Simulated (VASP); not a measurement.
# BaO: input slips in a band-gap run and what they do, part 2 of 2

Aim: see how common mistakes in a band-structure run show up, on BaO. The starting structure is a cell with measured lattice constants from the literature and the atomic positions of a Crystallography Open Database entry. Cell and atoms stay as given unless a step says otherwise.

VASP 6.6.1.

Results so far: reference 1.826 eV.

### 5. Bands with no empty bands (continued)

Level of this step: LDA; plane waves and PAW (Ba_sv, O) (VASP).

OUTCAR, selected parts (step 5):

```text
  Total       -0.7662134     -0.7662134     -0.7662134     -0.0000000     -0.0000000      0.0000000
  in kB      -28.8952342    -28.8952342    -28.8952342     -0.0000000     -0.0000000      0.0000000
  external PRESSURE =     -28.8952342 kB  Pullay stress =       0.0000000 kB

 POSITION                                       TOTAL-FORCE (eV/Angst)
 -----------------------------------------------------------------------------------
      0.00000      0.00000      0.00000         0.000000      0.000000      0.000000
      2.76950      2.76950      2.76950        -0.000000     -0.000000     -0.000000
 -----------------------------------------------------------------------------------
    total drift:                                0.000000      0.000000      0.000000

  FREE ENERGIE OF THE ION-ELECTRON SYSTEM (eV)
  ---------------------------------------------------
  free  energy   TOTEN  =       -13.1034707259 eV

  energy  without entropy=      -13.1034707259  energy(sigma->0) =      -13.10347073

[... 1 part as in an earlier step ...]

[... 2 further parts left out ...]
[key lines of the parts left out:]
E-fermi :   1.6982
```

The run converges, yet it holds no empty band, so no gap can be read from it.

### 6. Bands with a cutoff far too low

A slip made on purpose: a cutoff far too low. Against step 2 the input has ENCUT = 180 (also changed: NELM).

The input, INCAR:

```
SYSTEM = BaO
PREC = Accurate
ENCUT = 180
EDIFF = 1E-06
NELM = 60
ISMEAR = 0
SIGMA = 0.03
LREAL = .FALSE.
ALGO = Normal
GGA = CA
NBANDS = 20
LORBIT = 11
LWAVE = .FALSE.
LCHARG = .FALSE.
KPAR = 4
LASPH = .TRUE.
```

The input, POSCAR:

```
BaO
1.0
    0.0000000000      2.7695000000      2.7695000000
    2.7695000000      0.0000000000      2.7695000000
    2.7695000000      2.7695000000      0.0000000000
Ba O
1 1
Direct
    0.0000000000      0.0000000000      0.0000000000
    0.5000000000      0.5000000000      0.5000000000
```

The input, KPOINTS:

```
Automatic mesh
0
Gamma
6 6 6
0 0 0
```

The input, KPOINTS_OPT:

```
Line mode
10
Line-mode
Reciprocal
  0.00000000   0.00000000   0.00000000 GAMMA
  0.50000000   0.00000000   0.50000000 X

  0.50000000   0.00000000   0.50000000 X
  0.50000000   0.25000000   0.75000000 W

  0.50000000   0.25000000   0.75000000 W
  0.37500000   0.37500000   0.75000000 K

  0.37500000   0.37500000   0.75000000 K
  0.00000000   0.00000000   0.00000000 GAMMA

  0.00000000   0.00000000   0.00000000 GAMMA
  0.50000000   0.50000000   0.50000000 L

  0.50000000   0.50000000   0.50000000 L
  0.62500000   0.25000000   0.62500000 U

  0.62500000   0.25000000   0.62500000 U
  0.50000000   0.25000000   0.75000000 W

  0.50000000   0.25000000   0.75000000 W
  0.50000000   0.50000000   0.50000000 L

  0.50000000   0.50000000   0.50000000 L
  0.37500000   0.37500000   0.75000000 K

  0.62500000   0.25000000   0.62500000 U
  0.50000000   0.00000000   0.50000000 X
```

The projector-augmented-wave data sets are Ba_sv and O (LDA family, release 64).

On the command line:

```bash
mpirun -np 4 vasp_std
```

The program printed:

```text
[... set-up lines as in an earlier step ...]
 entering main loop
       N       E                     dE             d eps       ncg     rms          rms(c)
DAV:   1     0.236787867522E+02    0.23679E+02   -0.37312E+03   692   0.315E+02
DAV:   2    -0.142081992625E+02   -0.37887E+02   -0.36283E+02   824   0.105E+02
DAV:   3    -0.150489395844E+02   -0.84074E+00   -0.83622E+00   788   0.133E+01
DAV:   4    -0.150545090055E+02   -0.55694E-02   -0.55688E-02   752   0.117E+00
[...]
DAV:  11    -0.135645357416E+02   -0.16392E-04   -0.85863E-06   752   0.219E-02    0.108E-02
DAV:  12    -0.135645314887E+02    0.42529E-05   -0.19800E-06   780   0.125E-02    0.142E-03
DAV:  13    -0.135645315134E+02   -0.24739E-07   -0.26123E-07   428   0.262E-03
   1 F= -.13564532E+02 E0= -.13564532E+02  d E =-.259831E-20
 Start KPOINTS_OPT (optional k-point list driver)
k-point batch [1-16\100]
       N       E                     dE             ncg
DAV:   1    -0.141953570301E+04   -0.54882E+04      684
DAV:   2    -0.202479975751E+04   -0.60526E+03      832
DAV:   3    -0.203764246981E+04   -0.12843E+02      756
DAV:   4    -0.203771752768E+04   -0.75058E-01      780
DAV:   5    -0.203771858611E+04   -0.10584E-02      772
DAV:   6    -0.203771860804E+04   -0.21929E-04      788
DAV:   7    -0.203771860854E+04   -0.49897E-06      672
[...]
k-point batch [97-100\100]
       N       E                     dE             ncg
DAV:   1     0.386698647187E+04   -0.18017E+04      168
DAV:   2     0.372813311431E+04   -0.13885E+03      212
DAV:   3     0.372488473129E+04   -0.32484E+01      204
DAV:   4     0.372486886770E+04   -0.15864E-01      196
DAV:   5     0.372486871577E+04   -0.15193E-03      200
DAV:   6     0.372486871398E+04   -0.17885E-05      188
DAV:   7     0.372486871396E+04   -0.21000E-07      136
```

The job ended after 4.8 s (4 MPI ranks of AMD EPYC 9R14 (Zen 4), shared host; peak memory 0.37 GiB; 15 s of CPU time).

Parts of OUTCAR (step 6):

```text
  Total      -25.1192377    -25.1192377    -25.1192377      0.0000000     -0.0000000      0.0000000
  in kB     -947.2899582   -947.2899582   -947.2899582      0.0000000     -0.0000000      0.0000000
  external PRESSURE =    -947.2899582 kB  Pullay stress =       0.0000000 kB

 POSITION                                       TOTAL-FORCE (eV/Angst)
 -----------------------------------------------------------------------------------
      0.00000      0.00000      0.00000         0.000000      0.000000      0.000000
      2.76950      2.76950      2.76950        -0.000000     -0.000000     -0.000000
 -----------------------------------------------------------------------------------
    total drift:                               -0.000000      0.000000     -0.000000

  FREE ENERGIE OF THE ION-ELECTRON SYSTEM (eV)
  ---------------------------------------------------
  free  energy   TOTEN  =       -13.5645315134 eV

  energy  without entropy=      -13.5645315134  energy(sigma->0) =      -13.56453151

[... 1 part as in an earlier step ...]

[... 2 further parts left out ...]
[key lines of the parts left out:]
E-fermi :   1.7339
```

With a cutoff far too low the gap is 1.903 eV, +0.078 eV from the reference.

### 7. The runs compared

| run | ended | gap (eV) | change (eV) | core minutes |
| --- | --- | --- | --- | --- |
| reference | converged | 1.826 | - | 0.787 |
| too few electronic steps | not converged | - | - | 0.467 |
| a fixed density without a density file | stopped by VASP | - | - | 0.36 |
| no empty bands | converged | - | - | 0.227 |
| a cutoff far too low | converged | 1.903 | 0.078 | 0.32 |

Core minutes are wall time times ranks of the run shown, on a shared host.

### 8. Results

| Item | Value |
| --- | --- |
| reference gap | 1.826 eV |
| gap with a cutoff far too low | 1.903 eV |
| run with too few electronic steps | not converged |
| run with a fixed density without a density file | stopped by VASP |
| run with no empty bands | converged |

VASP stopped by itself in the run with a fixed density without a density file. The run with too few electronic steps didn't converge. The run without empty bands converged, and still can't show a gap. Finished, but with signs in the output that stand out against the reference: a cutoff far too low, with the gap changed by +0.08 eV (signs: a stress of up to 94.7 GPa). Further runs on this material are not shown.

[Lines on the potential files, build, host, timing and source positions are cut from VASP's logs without a mark.]

[Logs are printed without paths, hosts, clocks, repeated set-up lines and the standing remarks that a program may print on its own settings, such as how far it seeks lower states.]

[Hosts, paths, dates, database ids (printed as entryN), source tags and the programs' standing remarks are cut or masked in the printed files.]
